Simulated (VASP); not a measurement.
# CsSiI3 (R3m) in VASP: single point with LDA

Aim: the single point of CsSiI3 with LDA.

Program: VASP 6.6.1. These are calculated values, not measurements. Logs are shortened: lines on timing, memory, paths and dates and some standing lists are left out, and cuts for length are marked.

### Step 1. The crystal as given

Symmetry: R3m, No. 160, trigonal system. Conventional cell: a = 8.485 Å, b = 8.485 Å, c = 11.074 Å, α = 90.00°, β = 90.00°, γ = 120.00°. Cs (site symmetry 3m) is surrounded by 12 I at 4.25 to 4.45 Å. Si (site symmetry 3m) is surrounded by 3 I at 2.66 Å. I (site symmetry m) is surrounded by 1 Si at 2.66 Å.

The cell comes from a database or a generator and needn't be the stable form of this composition.

### Step 2. Single point, LDA

INCAR reads:

```
SYSTEM = CsSiI3
ALGO = Normal
EDIFF = 1E-6
ENCUT = 520
ISIF = 2
ISMEAR = 0
LASPH = .TRUE.
LCHARG = .TRUE.
LELF = .TRUE.
LREAL = .FALSE.
LVHAR = .TRUE.
LWAVE = .FALSE.
NBANDS = 25
NELM = 80
PREC = Accurate
SIGMA = 0.1
```

KPOINTS reads:

```
k-points
0
G
  3 3 3
  0 0 0
```

POSCAR reads:

```
CsSiI3
1.0
    4.2423069864      2.4492970806      3.6911687748
   -4.2423069864      2.4492970806      3.6911687748
    0.0000000000     -4.8985941612      3.6911687748
Cs Si I
1 1 3
Direct
    0.0010120000      0.0010120000      0.0010120000
    0.4626670000      0.4626670000      0.4626670000
    0.5018760000      0.5018760000      0.0293840000
    0.5018760000      0.0293840000      0.5018760000
    0.0293840000      0.5018760000      0.5018760000
```

Potentials or basis: VASP PAW LDA potentials, release 64 (Cs_sv, Si, I).

On the command line:

```bash
$ cat potpaw_LDA.64/Cs_sv/POTCAR potpaw_LDA.64/Si/POTCAR potpaw_LDA.64/I/POTCAR > POTCAR
$ mpirun -np 1 vasp_std > vasp.out
```

OUTCAR:

```text
SYSTEM = CsSiI3
   EDIFF = 1E-6
   ENCUT = 520
   ISIF = 2
   ISMEAR = 0
   LASPH = .TRUE.
   LREAL = .FALSE.
   NELM = 80
   PREC = Accurate

 ion  position               nearest neighbor table
   1  0.001  0.001  0.001-
   2  0.463  0.463  0.463-   4 2.66   5 2.66   3 2.66
   3  0.502  0.502  0.029-   2 2.66
   4  0.502  0.029  0.502-   2 2.66
   5  0.029  0.502  0.502-   2 2.66

  LATTYP: Found a trigonal (rhomboedric) cell.
 ALAT       =     6.1335920699
 COS(alpha) =     0.0432369324

  Lattice vectors:

 A1 = (   4.2423069864,   2.4492970806,   3.6911687748)
 A2 = (  -4.2423069864,   2.4492970806,   3.6911687748)
 A3 = (   0.0000000000,  -4.8985941612,   3.6911687748)

Analysis of symmetry for initial positions (statically):
=====================================================================
 Subroutine PRICEL returns:
 Original cell was already a primitive cell.

 Routine SETGRP: Setting up the symmetry group for a
 trigonal (rhombohedral) supercell.

 Subroutine GETGRP returns: Found  6 space group operations
 (whereof  6 operations were pure point group operations)
 out of a pool of 12 trial point group operations.

The static configuration has the point symmetry C_3v.

Analysis of symmetry for dynamics (positions and initial velocities):
=====================================================================
 Subroutine PRICEL returns:
 Original cell was already a primitive cell.

 Routine SETGRP: Setting up the symmetry group for a
 trigonal (rhombohedral) supercell.

 Subroutine GETGRP returns: Found  6 space group operations
 (whereof  6 operations were pure point group operations)
 out of a pool of 12 trial point group operations.

The dynamic configuration has the point symmetry C_3v.

 Subroutine INISYM returns: Found  6 space group operations
 (whereof  6 operations are pure point group operations),
 and found     1 'primitive' translations

----------------------------------------------------------------------------------------

                                     Primitive cell

  volume of cell :     230.1223

  direct lattice vectors                    reciprocal lattice vectors
     4.242306986  2.449297081  3.691168775     0.117860400  0.068046734  0.090305633
    -4.242306986  2.449297081  3.691168775    -0.117860400  0.068046734  0.090305633
     0.000000000 -4.898594161  3.691168775     0.000000000 -0.136093468  0.090305633

  length of vectors
     6.133592070  6.133592070  6.133592070     0.163329542  0.163329542  0.163329542

  position of ions in fractional coordinates (direct lattice)
     0.001012000  0.001012000  0.001012000
     0.462667000  0.462667000  0.462667000
     0.501876000  0.501876000  0.029384000
     0.501876000  0.029384000  0.501876000
     0.029384000  0.501876000  0.501876000

  ion indices of the primitive-cell ions
   primitive index   ion index
                 1           1
                 2           2
                 3           3
                 4           4
                 5           5

----------------------------------------------------------------------------------------

 KPOINTS: k-points

Automatic generation of k-mesh.
 Grid dimensions read from file:
 generate k-points for:    3    3    3

 Generating k-lattice:

  Cartesian coordinates                     Fractional coordinates (reciprocal lattice)
     0.039286800  0.022682245  0.030101878     0.333333333 -0.000000000 -0.000000000
    -0.039286800  0.022682245  0.030101878    -0.000000000  0.333333333 -0.000000000
     0.000000000 -0.045364489  0.030101878    -0.000000000 -0.000000000  0.333333333

  Length of vectors
     0.054443181  0.054443181  0.054443181

  Shift w.r.t. Gamma in fractional coordinates (k-lattice)
     0.000000000  0.000000000  0.000000000

 Subroutine IBZKPT returns following result:
 ===========================================

 Found      6 irreducible k-points:

 Following reciprocal coordinates:
            Coordinates               Weight
  0.000000  0.000000  0.000000      1.000000
  0.333333 -0.000000  0.000000      6.000000
  0.333333  0.333333  0.000000      6.000000
 -0.333333  0.333333  0.000000      6.000000
  0.333333  0.333333  0.333333      2.000000
 -0.333333  0.333333  0.333333      6.000000
   k-points           NKPTS =      6   k-points in BZ     NKDIM =      6   number of bands    NBANDS=     25
   number of dos      NEDOS =    301   number of ions     NIONS =      5
   total plane-waves  NPLWV = 110592
   dimension x,y,z NGX =    48 NGY =   48 NGZ =   48
   dimension x,y,z NGXF=    96 NGYF=   96 NGZF=   96
   ions per type =               1   1   3
   NGX,Y,Z   is equivalent  to a cutoff of  13.01, 13.01, 13.01 a.u.
   NGXF,Y,Z  is equivalent  to a cutoff of  26.02, 26.02, 26.02 a.u.
 SYSTEM =  CsSiI3
   PREC   = accura    normal or accurate (medium, high low for compatibility)
   ISTART =      0    job   : 0-new  1-cont  2-samecut
   ICHARG =      2    charge: 1-file 2-atom 10-const
   ISPIN  =      1    spin polarized calculation?
   LNONCOLLINEAR =      F non collinear calculations
   LSORBIT =      F    spin-orbit coupling
   LASPH  =      T    aspherical Exc in radial PAW
   ENCUT  =  520.0 eV  38.22 Ry    6.18 a.u.  11.40 11.40 11.40*2*pi/ulx,y,z
   NELM   =     80;   NELMIN=  2; NELMDL= -5     # of ELM steps
   EDIFF  = 0.1E-05   stopping-criterion for ELM
   LREAL  =      F    real-space projection
   EDIFFG = 0.1E-04   stopping-criterion for IOM
   NSW    =      0    number of steps for IOM
   IBRION =     -1    ionic relax: 0-MD 1-quasi-New 2-CG
   NFREE  =      0    steps in history (QN), initial steepest desc. (CG)
   ISIF   =      2    stress and relaxation
   ISYM   =      2    0-nonsym 1-usesym 2-fastsym
   POTIM  = 0.5000    time-step for ionic-motion
   TEBEG  =    0.0;   TEEND  =   0.0 temperature during run
   PSTRESS=    0.0 pullay stress
   NELECT =      34.0000    total number of electrons
   NUPDOWN=      -1.0000    fix difference up-down
   EMIN   =  10.00;   EMAX   =-10.00  energy-range for DOS
   EFERMI =   0.00;   METHOD = LEGACY
   ISMEAR =     0;   SIGMA  =   0.10  broadening in eV -4-tet -1-fermi 0-gaus
   EFERMI_NEDOS =   21; number of points for ismear=-14 and -15
   IALGO  =     38    algorithm
   IMIX   =      4    mixing-type and parameters
     AMIX     =   0.40;   BMIX     =  1.00
     AMIX_MAG =   1.60;   BMIX_MAG =  1.00
  volume/ion in A,a.u.               =      46.02       310.59
  Fermi-wavevector in a.u.,A,eV,Ry     =   0.865462  1.635487 10.191107  0.749025
  Thomas-Fermi vector in A             =   1.983709
   LORBIT       =      0    0 simple, 1 ext, 2 COOP (PROOUT), +10 PAW based schemes
   GGA     = CA    functional components
   LHFCALC =     F    Hartree Fock is set to
   AEXX    =    0.0000 exact exchange contribution
   IVDW    =     0    specifies the selected vdW correction
   LEPSILON=     F    determine dielectric tensor
   LRPA    =     F    only Hartree local field effects (RPA)
 non-spin polarized calculation
 Gauss-broadening in eV      SIGMA  =   0.10
  energy-cutoff  :      520.00
  volume of cell :      230.12
 maximum number of plane-waves:      6217
 NGX is ok and might be reduce to    48
   NGX = 23   NGY = 23   NGZ = 23

 number of electron      34.0000004 magnetization

 Free energy of the ion-electron system (eV)
  ---------------------------------------------------
  ext. energy  EPLUGINS =         0.00000000
  ---------------------------------------------------
  free energy    TOTEN  =       -16.42390949 eV

  energy without entropy =      -16.42390949  energy(sigma->0) =      -16.42390949

 E-fermi :   1.8221     XC(G=0):  -7.7881

 val. band max:        1.3209739864   @ k =  -0.3333   0.3333   0.3333
 cond. band min:       3.9043499798   @ k =  -0.3333   0.3333   0.3333
 fundamental gap:      2.5833759933
 Fermi energy:         1.8220573806

 k-point     1 :       0.0000    0.0000    0.0000
  band No.  band energies     occupation
      1     -19.7781      2.00000
      2     -11.1594      2.00000
      3     -10.3525      2.00000
      4     -10.3525      2.00000
      5      -6.5804      2.00000
      6      -6.5804      2.00000
      7      -6.5750      2.00000
      8      -4.5653      2.00000
      9      -2.2781      2.00000
     10      -2.2781      2.00000
     11      -1.4687      2.00000
     12      -0.0904      2.00000
     13      -0.0904      2.00000
     14       0.2166      2.00000
     15       0.2691      2.00000
     16       0.2691      2.00000
     17       0.3803      2.00000
     18       4.3501      0.00000
     19       4.9935      0.00000
     20       5.2476      0.00000
     21       5.2476      0.00000
     22       5.5311      0.00000
     23       5.5311      0.00000
     24       6.7390      0.00000
     25       6.7445      0.00000

 k-point     2 :       0.3333   -0.0000    0.0000
  band No.  band energies     occupation
      1     -19.7777      2.00000
      2     -11.0647      2.00000
      3     -10.4669      2.00000
      4     -10.3500      2.00000
      5      -6.5729      2.00000
      6      -6.5710      2.00000
      7      -6.5612      2.00000
      8      -4.8230      2.00000
      9      -2.1987      2.00000
     10      -2.1551      2.00000
     11      -0.9712      2.00000
     12      -0.3105      2.00000
     13      -0.1473      2.00000
     14      -0.0761      2.00000
     15       0.0578      2.00000
     16       0.2009      2.00000
     17       0.6550      2.00000
     18       4.3842      0.00000
     19       5.3653      0.00000
     20       5.4680      0.00000
     21       5.8907      0.00000
     22       5.9818      0.00000
     23       6.3082      0.00000
     24       6.4413      0.00000
     25       6.8683      0.00000

 k-point     3 :       0.3333    0.3333    0.0000
  band No.  band energies     occupation
      1     -19.7773      2.00000
      2     -10.9800      2.00000
      3     -10.4684      2.00000
      4     -10.4291      2.00000
      5      -6.5773      2.00000
      6      -6.5724      2.00000
      7      -6.5635      2.00000
      8      -5.1538      2.00000
      9      -2.1654      2.00000
     10      -1.3904      2.00000
     11      -1.2073      2.00000
     12      -0.4948      2.00000
     13      -0.2816      2.00000
     14      -0.0978      2.00000
     15       0.0472      2.00000
     16       0.5252      2.00000
     17       0.9744      2.00000
     18       4.1894      0.00000
     19       4.3676      0.00000
     20       5.8385      0.00000
     21       6.0231      0.00000
     22       6.3701      0.00000
     23       6.5551      0.00000
     24       6.9699      0.00000
     25       6.9898      0.00000

 k-point     4 :      -0.3333    0.3333    0.0000
  band No.  band energies     occupation
      1     -19.7773      2.00000
      2     -10.9683      2.00000
      3     -10.5027      2.00000
      4     -10.4119      2.00000
      5      -6.5768      2.00000
      6      -6.5654      2.00000
      7      -6.5631      2.00000
      8      -5.1288      2.00000
      9      -2.1692      2.00000
     10      -1.5542      2.00000
     11      -0.9076      2.00000
     12      -0.6865      2.00000
     13      -0.2359      2.00000
     14      -0.1120      2.00000
     15       0.0170      2.00000
     16       0.3872      2.00000
     17       1.0644      2.00000
     18       4.1331      0.00000
     19       4.5068      0.00000
     20       5.9642      0.00000
     21       5.9896      0.00000
     22       6.3237      0.00000
     23       6.6593      0.00000
     24       6.8102      0.00000
     25       7.2945      0.00000

 k-point     5 :       0.3333    0.3333    0.3333
  band No.  band energies     occupation
      1     -19.7770      2.00000
      2     -10.9223      2.00000
      3     -10.4616      2.00000
      4     -10.4616      2.00000
      5      -6.5950      2.00000
      6      -6.5950      2.00000
      7      -6.5809      2.00000
      8      -5.5247      2.00000
      9      -1.3903      2.00000
     10      -1.3903      2.00000
     11      -1.2755      2.00000
     12      -0.6508      2.00000
     13      -0.6508      2.00000
     14       0.4950      2.00000
     15       0.4950      2.00000
     16       0.5708      2.00000
     17       1.1776      2.00000
     18       4.0354      0.00000
     19       4.1348      0.00000
     20       4.1348      0.00000
     21       5.5652      0.00000
     22       6.4205      0.00000
     23       6.4205      0.00000
     24       6.5743      0.00000
     25       7.2478      0.00000

 k-point     6 :      -0.3333    0.3333    0.3333
  band No.  band energies     occupation
      1     -19.7769      2.00000
      2     -10.8948      2.00000
      3     -10.5004      2.00000
      4     -10.4627      2.00000
      5      -6.5912      2.00000
      6      -6.5895      2.00000
      7      -6.5712      2.00000
      8      -5.4838      2.00000
      9      -1.6115      2.00000
     10      -1.3153      2.00000
     11      -1.0258      2.00000
     12      -0.7399      2.00000
     13      -0.7158      2.00000
     14       0.2901      2.00000
     15       0.4328      2.00000
     16       0.5362      2.00000
     17       1.3210      2.00000
     18       3.9043      0.00000
     19       4.2037      0.00000
     20       4.3883      0.00000
     21       5.6401      0.00000
     22       6.3914      0.00000
     23       6.4175      0.00000
     24       6.7375      0.00000
     25       7.4451      0.00000

------------------------ aborting loop because EDIFF is reached ----------------------------------------

  FORCE on cell =-STRESS in cart. coord.  units (eV):
  Direction    XX          YY          ZZ          XY          YZ          ZX
  --------------------------------------------------------------------------------------
  -------------------------------------------------------------------------------------
  Total       -2.8939267     -2.8939267     -2.9779503      0.0000000      0.0000000     -0.0000000
  in kB      -20.1483461    -20.1483461    -20.7333424      0.0000000      0.0000000     -0.0000000
  external PRESSURE =     -20.3433449 kB  Pullay stress =       0.0000000 kB

 VOLUME and BASIS-vectors are now :
 -----------------------------------------------------------------------------
  energy-cutoff  :      520.00
  volume of cell :      230.12
      direct lattice vectors                 reciprocal lattice vectors
     4.242306986  2.449297081  3.691168775     0.117860400  0.068046734  0.090305633
    -4.242306986  2.449297081  3.691168775    -0.117860400  0.068046734  0.090305633
     0.000000000 -4.898594161  3.691168775     0.000000000 -0.136093468  0.090305633

 POSITION                                       TOTAL-FORCE (eV/Angst)
 -----------------------------------------------------------------------------------
      0.00000      0.00000      0.01121         0.000000     -0.000000     -0.001558
      0.00000      0.00000      5.12335         0.000000     -0.000000      0.179802
      0.00000      2.31455      3.81348         0.000000      0.085713     -0.059415
      2.00446     -1.15727      3.81348         0.074230     -0.042857     -0.059415
     -2.00446     -1.15727      3.81348        -0.074230     -0.042857     -0.059415
 -----------------------------------------------------------------------------------
    total drift:                               -0.000000      0.000000     -0.000651

  FREE ENERGIE OF THE ION-ELECTRON SYSTEM (eV)
  ---------------------------------------------------
  free  energy   TOTEN  =       -16.4239094915 eV

  energy  without entropy=      -16.4239094915  energy(sigma->0) =      -16.42390949
```

Run time: 37 s. Hardware: 1 thread of Intel Xeon Platinum 8375C at 2.90GHz (Ice Lake), shared host; peak memory 0.26 GiB.

What came out:

* Free energy: -16.4239 eV
* Pressure: -2.0 GPa
* Largest force: 0.180 eV/Å
* Band gap on the k mesh: 2.58 eV, direct

Forces on the atoms (eV/Å):
```
Cs   0.000  0.000 -0.002
Si   0.000  0.000  0.180
I    0.000  0.086 -0.059
I    0.074 -0.043 -0.059
I   -0.074 -0.043 -0.059
```

Caveat: spin-orbit coupling is left out, which moves the levels of the heavy elements; an odd mesh through Γ misses points on the zone boundary, where band edges often lie.
